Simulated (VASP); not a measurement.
CuS, 2 atoms in the cell. Symmetry: P3m1, No. 156, trigonal system. Conventional cell: a = 3.623 Å, b = 3.623 Å, c = 5.320 Å, α = 90.00°, β = 90.00°, γ = 120.00°. Cu (site symmetry 3m) has 3 S at 2.15 Å as nearest neighbours. S (site symmetry 3m) has 3 Cu at 2.15 Å as nearest neighbours. Measurements of this composition are mostly on another form, of space group No. 194.

```yaml
Program: VASP 6.6.1
Task: single point
Functional: PBE
Potentials_or_basis: VASP PAW PBE potentials, release 64 (Cu_GW, S_GW)
Cutoff: 500 eV
k_mesh: 6 × 6 × 3
Occupations: gaussian, width 0.02 eV
Spin: no spin polarisation
Further_INCAR_settings: ALGO = Normal; EDIFF = 1e-07; NBANDS = 16
```

Potentials or basis: VASP PAW PBE potentials, release 64 (Cu_GW, S_GW).

Run with:

```bash
$ cat potpaw_PBE.64/Cu_GW/POTCAR potpaw_PBE.64/S_GW/POTCAR > POTCAR
$ mpirun -np 1 vasp_std > vasp.out
```

Hardware: 1 thread of Intel(R) Xeon(R) 6975P-C (Granite Rapids) (shared host).

How long does it take, and how much memory?

Run time: 14 s on 1 thread of Intel(R) Xeon(R) 6975P-C (Granite Rapids), with other jobs on the host, peak memory 0.18 GiB. Counts: scf iterations 16, k points 17.
